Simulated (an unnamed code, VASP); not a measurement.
## Cross-check of YVO4 between VASP and the unnamed code

Wanted: the spread between two codes on one cell, functional and k mesh. The cell is taken from a series of runs on this material, whose earlier steps may have relaxed, scaled, displaced or heated it; both programs get it as it stands.

Main program and level: unnamed code; plane waves, with VASP 6.6.1 beside it; HSE06 form with 35 % exact exchange.

### 1. The structure

The cell holds 48 atoms: 8 Y, 8 V and 32 O. Cell: a = 9.458 Å, b = 9.458 Å, c = 10.053 Å, α = 57.9°, β = 57.9°, γ = 64.2°. It derives from YVO4 (YVO4 (I4_1/amd)). Nearest the centre at fractional (0.500, 0.500, 0.500): Y3 at 0.03 Å, O19 at 2.31 Å, O30 at 2.32 Å, O34 at 2.33 Å, O47 at 2.33 Å, O42 at 2.34 Å, O37 at 2.34 Å, O27 at 2.44 Å.

Coordinates:

```xyz
48
Lattice="0.0000 7.1084 6.2395 7.1084 0.0000 6.2395 7.1084 7.1084 0.0000" Properties=species:S:1:pos:R:3 pbc="T T T"
Y     7.1084    7.1090    0.0275
Y     3.5545    3.5532    3.1198
Y     7.1091    7.1089    6.2137
Y    10.6627   10.6628    9.3593
Y    10.6106    7.1098    4.6865
Y     7.1091    3.4980    7.7918
Y     3.6121    7.1100    4.6864
Y     7.1091   10.7193    7.7917
V    10.6632    3.5553    6.2395
V     7.1111    7.1086    3.1207
V     3.5543    3.5554    6.2395
V     7.1103    7.1086    9.3603
V     7.1087    3.5656    4.6657
V    10.6759    7.1086    7.8132
V     7.1087   10.6521    4.6656
V     3.5433    7.1087    7.8133
O    11.9389    7.1099    6.7021
O     1.3053    3.5243    3.5923
O     4.8590    7.1086    6.7784
O     8.4138   10.6945    9.8316
O    10.6761    4.8502    5.1638
O     7.1087    8.4185    1.9351
O     3.5409    4.8506    5.1642
O     7.1097    8.4192    8.2956
O     7.1087    5.7996    1.9344
O    10.6746    9.3686    5.1631
O     7.1095    5.7981    8.2959
O     3.5410    9.3685    5.1631
O     5.8032    3.5842    3.5924
O     9.3594    7.1084    6.7805
O    12.9119   10.6337    9.8317
O     2.2792    7.1094    6.7056
O     3.5266    1.3059    2.6482
O     7.1085    4.8300    5.7739
O    10.6934    8.4140    8.8870
O     7.1095   11.9668    5.7018
O     8.4205    7.1081    4.3050
O     4.8500    3.5675    7.3146
O     8.4220    7.1084   10.4232
O     4.8504   10.6496    7.3147
O     9.3683    3.5686    7.3163
O     5.7998    7.1094    4.3045
O     9.3678   10.6493    7.3163
O     5.7987    7.1087   10.4250
O     7.1104    2.2509    5.7018
O     3.5868    5.8032    2.6461
O     7.1092    9.3876    5.7741
O    10.6342   12.9112    8.8860
```

### 2. VASP: single point, HSE06 form with 35 % exact exchange

With cell and atoms fixed, the geometry can't cause a difference; cores, projectors, grids and the points listed under the comparison can.

Lines of VASP's logs that name or quote its potential files are left out.

The run reads the wave functions of an earlier VASP run, which isn't shown here.

File INCAR:

```
SYSTEM = YVO4
PREC = Accurate
ENCUT = 520
EDIFF = 1E-06
NELM = 100
ISMEAR = 0
SIGMA = 0.01
LREAL = Auto
ALGO = Normal
LHFCALC = .TRUE.
AEXX = 0.35
GGA = PE
HFSCREEN = 0.208
LASPH = .TRUE.
NBANDS = 225
PRECFOCK = Fast
LORBIT = 11
LWAVE = .FALSE.
LCHARG = .FALSE.
ISIF = 2
```

File POSCAR:

```
YVO4
1.0
    0.0000000000      7.1083579301      6.2395039055
    7.1083579301      0.0000000000      6.2395039055
    7.1083579301      7.1083579301      0.0000000000
Y V O
8 8 32
Direct
    0.0022402200      0.0021670858      0.9978437313
    0.2499148584      0.2500985933      0.2499486043
    0.4979194685      0.4979449460      0.5021589311
    0.7500106570      0.7499948589      0.7500236424
    0.1293045884      0.6218032797      0.8708947519
    0.3703933149      0.8783955413      0.1217077983
    0.6215837122      0.1294982260      0.3786527346
    0.8783262613      0.3704390610      0.6296659763
    0.0000307604      0.9999628152      0.5001334329
    0.2498966502      0.2502578302      0.7501320837
    0.5000787516      0.4999178183      0.0000959126
    0.7499733940      0.7502017660      0.2500672963
    0.1246604429      0.6231089507      0.3769461769
    0.3751852217      0.8770377085      0.6248443015
    0.6231209361      0.1246369623      0.8754151154
    0.8769076191      0.3753298690      0.1231338366
    0.1974013223      0.8767404364      0.8028211230
    0.4439484696      0.1317789731      0.0518530696
    0.7014258451      0.3849470061      0.2986099198
    0.9482796212      0.6274285662      0.5562182232
    0.0040094214      0.8235949161      0.6783171586
    0.2471950460      0.0629347720      0.9371098494
    0.5059556493      0.3217117054      0.1764190373
    0.7568736656      0.5726494857      0.4275382656
    0.0629353703      0.2470954895      0.7529556654
    0.3218823924      0.5056085659      0.9960840059
    0.5725480004      0.7570287546      0.2431250778
    0.8236495416      0.0038400153      0.4943052968
    0.1317891998      0.4439574972      0.3724357244
    0.3850176907      0.7016893990      0.6149880599
    0.6276177641      0.9481028028      0.8683308326
    0.8771083855      0.1975937069      0.1230406447
    0.0560081402      0.3684193694      0.1277004678
    0.3024169797      0.6229609156      0.3770647206
    0.5518216379      0.8724837987      0.6318585372
    0.7985706248      0.1152497171      0.8849092472
    0.2526630685      0.4372919121      0.7472964944
    0.4959403657      0.6763671069      0.0059318489
    0.7428604555      0.9276587228      0.2571505841
    0.9940771265      0.1782448090      0.5041064292
    0.1783451251      0.9942367488      0.3236900221
    0.4370562522      0.2528294980      0.5630892172
    0.6764295403      0.4961555842      0.8217052900
    0.9275482846      0.7432610007      0.0724941971
    0.1150968155      0.7987316192      0.2015535982
    0.3679445074      0.0561422300      0.4484454405
    0.6229676521      0.3024468636      0.6976757147
    0.8722412731      0.5519128435      0.9440976680
```

File KPOINTS:

```
Automatic mesh
0
Gamma
1 1 1
0 0 0
```

The projector-augmented-wave data sets are Y_sv, V_sv and O (PBE family, release 64).

Run with:

```
$ export OMP_NUM_THREADS=3
$ mpirun -np 1 vasp_gam
```

Numbers of over 12 decimals in the logs are rounded to 6 here.

Output:

```text
[banner, memory and clock lines left out]
running    1 mpi-ranks, on    1 nodes
[...]
Offloading initialized ...    1 GPUs detected
[...]
LDA part: xc-table for (Slater+PW92), standard interpolation
 found WAVECAR, reading the header
 POSCAR, INCAR and KPOINTS ok, starting setup
[...]
reading WAVECAR
 the WAVECAR file was read successfully
 initial charge from wavefunction
 entering main loop
       N       E                     dE             d eps       ncg     rms          rms(c)
DAV:   1    -0.563542825141E+03   -0.56354E+03   -0.28583E+01   474   0.206E+01    0.253E+01
DAV:   2    -0.560859075679E+03    0.26837E+01   -0.10514E+01   491   0.169E+01    0.542E+00
DAV:   3    -0.561448746210E+03   -0.58967E+00   -0.10201E+00   491   0.337E+00    0.358E+00
DAV:   4    -0.561307752441E+03    0.14099E+00   -0.46870E-01   515   0.377E+00    0.367E+00
[...]
DAV:  13    -0.561303861168E+03   -0.20858E-05   -0.29863E-06   363   0.680E-03    0.280E-02
DAV:  14    -0.561303862626E+03   -0.14580E-05   -0.10088E-06   291   0.446E-03    0.161E-02
DAV:  15    -0.561303863451E+03   -0.82486E-06   -0.52966E-07   291   0.222E-03
   1 F= -.56130386E+03 E0= -.56130386E+03  d E =0.000000E+00
```

Hardware: 1 × NVIDIA H100 80GB HBM3 (shared with other runs) with 1 MPI rank × 3 threads of AMD EPYC 7R13 (Zen 3), shared host.

From OUTCAR (step 2):

```text
  Total       -2.6473729     -2.6031836     -2.1041404      0.0699978      0.1478973      0.1936318
  in kB       -6.7267775     -6.6144958     -5.3464643      0.1778592      0.3757959      0.4920041
  external PRESSURE =      -6.2292459 kB  Pullay stress =       0.0000000 kB

 POSITION                                       TOTAL-FORCE (eV/Angst)
 -----------------------------------------------------------------------------------
      7.10843      7.10895      0.02750         0.002939     -0.000357     -1.593052
      3.55451      3.55321      3.11984         0.000270      0.014456     -0.001172
      7.10910      7.10892      6.21370         0.006468     -0.000171      1.589392
     10.66267     10.66278      9.35929         0.002432     -0.001946     -0.002301
     10.61063      7.10977      4.68654         1.208424     -0.004202      0.157548
      7.10909      3.49803      7.79182        -0.000525      1.233576     -0.145687
      3.61212      7.11004      4.68638        -1.234243     -0.006524      0.152826
      7.10910     10.71935      7.79168         0.000105     -1.229632     -0.144351
     10.66322      3.55535      6.23946        -0.006320     -0.010094      0.006335
      7.11113      7.10856      3.12072        -0.041175      0.012112     -0.017500
      3.55428      3.55542      6.23948        -0.001407     -0.015132      0.008128
      7.11027      7.10865      9.36035        -0.020523      0.006794     -0.013213
      7.10875      3.56560      4.66571         0.001891     -0.221660     -0.160191
     10.67591      7.10857      7.81325        -0.236624      0.010999      0.152936
[...]
-----------------------------------------------------------------------------------
    total drift:                               -0.002443      0.015109      0.004185

  FREE ENERGIE OF THE ION-ELECTRON SYSTEM (eV)
  ---------------------------------------------------
  free  energy   TOTEN  =      -561.3038634510 eV

  energy  without entropy=     -561.3038634510  energy(sigma->0) =     -561.30386345

[... 3 further parts left out ...]
[key lines of the parts left out:]
E-fermi :   0.2969
```

This run has no spin polarisation, so a moment on V, if there is one, isn't seen.

(Continued in part 2 of 2.)

[Lines on the potential files, build, host, timing and source positions are cut from VASP's logs without a mark.]

[Logs are printed without paths, hosts, clocks, repeated set-up lines and the standing remarks that a program may print on its own settings, such as how far it seeks lower states.]

[Hosts, paths, dates, database ids (printed as entryN), source tags and the programs' standing remarks are cut or masked in the printed files.]

[VASP runs that did not converge can be left out without a line of their own.]
